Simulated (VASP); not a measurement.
# Si (P6/mmm) in VASP: notebook

Runs on Si. Level: PBEsol. Tasks: single point.

Program: VASP 6.6.1. These are calculated values, not measurements. Logs are shortened: lines on timing, memory, paths and dates and some standing lists are left out, and cuts for length are marked.

## (1) The cell of the first run

It takes space group P6/mmm (No. 191, hexagonal). The conventional cell has a = 2.581 Å, b = 2.581 Å, c = 2.392 Å, α = 90.00°, β = 90.00°, γ = 120.00°. Si (site symmetry 6/mmm) has 8 Si at 2.39 to 2.58 Å as nearest neighbours.

This isn't the form of Si at room conditions, which is diamond.

## (2) Single point, PBEsol (strain -0.015 along x and y, -0.030 along z, atoms carried along)

Input file INCAR:

```
PREC = Accurate
ENCUT = 520
EDIFF = 1E-6
ISMEAR = 0
SIGMA = 0.15
LREAL = False
LASPH = True
NELM = 80
ALGO = Normal
ISIF = 2
LWAVE = False
LCHARG = False
GGA = PS
NBANDS = 8
```

Input file KPOINTS:

```
Automatic mesh
0
Gamma
  21 21 20
```

Input file POSCAR:

```
Si
1.0
    2.5812346727      0.0000000000      0.0000000000
   -1.2906173364      2.2354147996      0.0000000000
    0.0000000000      0.0000000000      2.3923637583
Si
1
Direct
    0.0000000000      0.0000000000      0.0000000000
```

Potentials or basis: VASP PAW PBE potentials, release 64 (Si).

Command:

```sh
cat potpaw_PBE.64/Si/POTCAR > POTCAR
mpirun -np 1 vasp_std > vasp.out
```

OUTCAR:

```text
PREC = Accurate
   ENCUT = 520
   EDIFF = 1E-6
   ISMEAR = 0
   LREAL = False
   LASPH = True
   NELM = 80
   ISIF = 2
   GGA = PS

 ion  position               nearest neighbor table
   1  0.000  0.000  0.000-

  LATTYP: Found a hexagonal cell.
 ALAT       =     2.5812346727
 C/A-ratio  =     0.9268292355

  Lattice vectors:

 A1 = (   2.5812346727,   0.0000000000,   0.0000000000)
 A2 = (  -1.2906173364,   2.2354147996,   0.0000000000)
 A3 = (   0.0000000000,   0.0000000000,   2.3923637583)

Analysis of symmetry for initial positions (statically):
=====================================================================
 Subroutine PRICEL returns:
 Original cell was already a primitive cell.

 Routine SETGRP: Setting up the symmetry group for a
 hexagonal supercell.

 Subroutine GETGRP returns: Found 24 space group operations
 (whereof 24 operations were pure point group operations)
 out of a pool of 24 trial point group operations.

The static configuration has the point symmetry D_6h.

Analysis of symmetry for dynamics (positions and initial velocities):
=====================================================================
 Subroutine PRICEL returns:
 Original cell was already a primitive cell.

 Routine SETGRP: Setting up the symmetry group for a
 hexagonal supercell.

 Subroutine GETGRP returns: Found 24 space group operations
 (whereof 24 operations were pure point group operations)
 out of a pool of 24 trial point group operations.

The dynamic configuration has the point symmetry D_6h.

 Subroutine INISYM returns: Found 24 space group operations
 (whereof 24 operations are pure point group operations),
 and found     1 'primitive' translations

----------------------------------------------------------------------------------------

                                     Primitive cell

  volume of cell :      13.8043

  direct lattice vectors                    reciprocal lattice vectors
     2.581234673  0.000000000  0.000000000     0.387411501  0.223672135  0.000000000
    -1.290617336  2.235414800  0.000000000     0.000000000  0.447344269  0.000000000
     0.000000000  0.000000000  2.392363758     0.000000000  0.000000000  0.417996635

  length of vectors
     2.581234673  2.581234673  2.392363758     0.447344269  0.447344269  0.417996635

  position of ions in fractional coordinates (direct lattice)
     0.000000000  0.000000000  0.000000000

  ion indices of the primitive-cell ions
   primitive index   ion index
                 1           1
[... 70 lines left out ...]
   ENCUT  =  520.0 eV  38.22 Ry    6.18 a.u.   4.80  4.80  4.45*2*pi/ulx,y,z
   NELM   =     80;   NELMIN=  2; NELMDL= -5     # of ELM steps
   EDIFF  = 0.1E-05   stopping-criterion for ELM
   LREAL  =      F    real-space projection
   EDIFFG = 0.1E-04   stopping-criterion for IOM
   NSW    =      0    number of steps for IOM
   IBRION =     -1    ionic relax: 0-MD 1-quasi-New 2-CG
   NFREE  =      0    steps in history (QN), initial steepest desc. (CG)
   ISIF   =      2    stress and relaxation
   ISYM   =      2    0-nonsym 1-usesym 2-fastsym
   POTIM  = 0.5000    time-step for ionic-motion
   TEBEG  =    0.0;   TEEND  =   0.0 temperature during run
   PSTRESS=    0.0 pullay stress
   NELECT =       4.0000    total number of electrons
   NUPDOWN=      -1.0000    fix difference up-down
   EMIN   =  10.00;   EMAX   =-10.00  energy-range for DOS
   EFERMI =   0.00;   METHOD = LEGACY
   ISMEAR =     0;   SIGMA  =   0.15  broadening in eV -4-tet -1-fermi 0-gaus
   EFERMI_NEDOS =   21; number of points for ismear=-14 and -15
   IALGO  =     38    algorithm
   IMIX   =      4    mixing-type and parameters
     AMIX     =   0.40;   BMIX     =  1.00
     AMIX_MAG =   1.60;   BMIX_MAG =  1.00
  volume/ion in A,a.u.               =      13.80        93.16
  Fermi-wavevector in a.u.,A,eV,Ry     =   1.083321  2.047180 15.967589  1.173585
  Thomas-Fermi vector in A             =   2.219384
   LORBIT       =      0    0 simple, 1 ext, 2 COOP (PROOUT), +10 PAW based schemes
   GGA     = PS    functional components
   LHFCALC =     F    Hartree Fock is set to
   AEXX    =    0.0000 exact exchange contribution
   IVDW    =     0    specifies the selected vdW correction
   LEPSILON=     F    determine dielectric tensor
   LRPA    =     F    only Hartree local field effects (RPA)
 non-spin polarized calculation
 Gauss-broadening in eV      SIGMA  =   0.15
  energy-cutoff  :      520.00
  volume of cell :       13.80
 maximum number of plane-waves:       393
 NGX is ok and might be reduce to    20
   NGX =  9   NGY =  9   NGZ =  9

 number of electron       4.0000000 magnetization

 Free energy of the ion-electron system (eV)
  ---------------------------------------------------
  ext. energy  EPLUGINS =         0.00000000
  ---------------------------------------------------
  free energy    TOTEN  =        -5.52396368 eV

  energy without entropy =       -5.51984392  energy(sigma->0) =       -5.52190380

 E-fermi :  10.4565     XC(G=0): -11.3780

 val. band max:       10.4432745563   @ k =   0.3333   0.2381   0.3500
 cond. band min:      10.4890971454   @ k =   0.3333   0.1905   0.2000
 fundamental gap:      0.0458225892
 Fermi energy:        10.4565365305

 k-point     1 :       0.0000    0.0000    0.0000
  band No.  band energies     occupation
      1      -4.2405      2.00000
      2      18.1733      0.00000
      3      19.3844      0.00000
      4      21.1749      0.00000
      5      21.1749      0.00000
      6      22.7932      0.00000
      7      22.7932      0.00000
      8      28.2406      0.00000
[... 243 lines left out ...]
 k-point    24 :       0.1905    0.0952    0.0000
  band No.  band energies     occupation
      1      -2.4096      2.00000
      2      11.9170      0.00000
      3      14.5347      0.00000
      4      20.7218      0.00000
      5      20.9096      0.00000
      6      24.3597      0.00000
      7      28.3490      0.00000
      8      32.8896      0.00000

 [... further k-points ...]
[... 5 lines left out ...]
  --------------------------------------------------------------------------------------
  -------------------------------------------------------------------------------------
  Total        0.6889902      0.6889902      1.0526879     -0.0000000      0.0000000      0.0000000
  in kB       79.9670010     79.9670010    122.1792269     -0.0000000      0.0000000      0.0000000
  external PRESSURE =      94.0377430 kB  Pullay stress =       0.0000000 kB

 VOLUME and BASIS-vectors are now :
 -----------------------------------------------------------------------------
  energy-cutoff  :      520.00
  volume of cell :       13.80
      direct lattice vectors                 reciprocal lattice vectors
     2.581234673  0.000000000  0.000000000     0.387411501  0.223672135  0.000000000
    -1.290617336  2.235414800  0.000000000     0.000000000  0.447344269  0.000000000
     0.000000000  0.000000000  2.392363758     0.000000000  0.000000000  0.417996635

 POSITION                                       TOTAL-FORCE (eV/Angst)
 -----------------------------------------------------------------------------------
      0.00000      0.00000      0.00000        -0.000000      0.000000      0.000000
 -----------------------------------------------------------------------------------
    total drift:                                0.000000      0.000000     -0.000000

  FREE ENERGIE OF THE ION-ELECTRON SYSTEM (eV)
  ---------------------------------------------------
  free  energy   TOTEN  =        -5.5239636815 eV

  energy  without entropy=       -5.5198439165  energy(sigma->0) =       -5.52190380
```

It took 26 s on 1 thread of AMD EPYC 7R13 (Zen 3), shared host; peak memory 0.12 GiB.

Results:

- Free energy: -5.5240 eV
- Pressure: 9.4 GPa
- Band gap on the k mesh: none (metal or under the smearing width)

Caveat: the PAW data sets were made with another functional, which shifts forces and pressure a little.

## (3) Single point, PBEsol (strain -0.030 along x and y, +0.015 along z, atoms carried along)

Input file INCAR:

```
SYSTEM = Si
  PREC = Accurate
  ENCUT = 520
  EDIFF = 1E-7
  ISMEAR = 0
  SIGMA = 0.15
  LREAL = .False.
  LASPH = .True.
  NELM = 80
  ALGO = Normal
  ISIF = 2
  LWAVE = .False.
  LCHARG = .False.
  GGA = PS
  NBANDS = 8
```

Input file KPOINTS:

```
regular mesh
0
Gamma
  21 21 20
  0 0 0
```

Input file POSCAR:

```
Si
1.0
    2.5419265304      0.0000000000      0.0000000000
   -1.2709632652      2.2013729499      0.0000000000
    0.0000000000      0.0000000000      2.5033497058
Si
1
Direct
    0.0000000000      0.0000000000      0.0000000000
```

Potentials or basis: VASP PAW PBE potentials, release 64 (Si).

Command:

```sh
cat potpaw_PBE.64/Si/POTCAR > POTCAR
mpirun -np 1 vasp_std > vasp.out
```

Wall time 28 s (1 thread of AMD EPYC 7R13 (Zen 3), shared host); peak memory 0.12 GiB.

The run converged. Its results:

```yaml
Free_energy: -5.5165 eV
Pressure: 6.8 GPa
Band_gap_on_the_k_mesh: none (metal or under the smearing width)
```

Stress tensor (GPa, compression positive):
```
11.17  0.00  0.00
 0.00 11.17  0.00
 0.00  0.00 -1.95
```

Levels at points of the mesh, in eV from the Fermi level:
```csv
k point,band 1,band 2,band 3,band 4,band 5,band 6
"(0.00, 0.00, 0.00)",-14.59,6.90,7.02,11.79,11.79,12.94
"(0.00, 0.00, 0.50)",-10.01,-7.62,15.17,15.17,15.38,15.38
```

Caveat: the PAW data sets were made with another functional, which shifts forces and pressure a little.
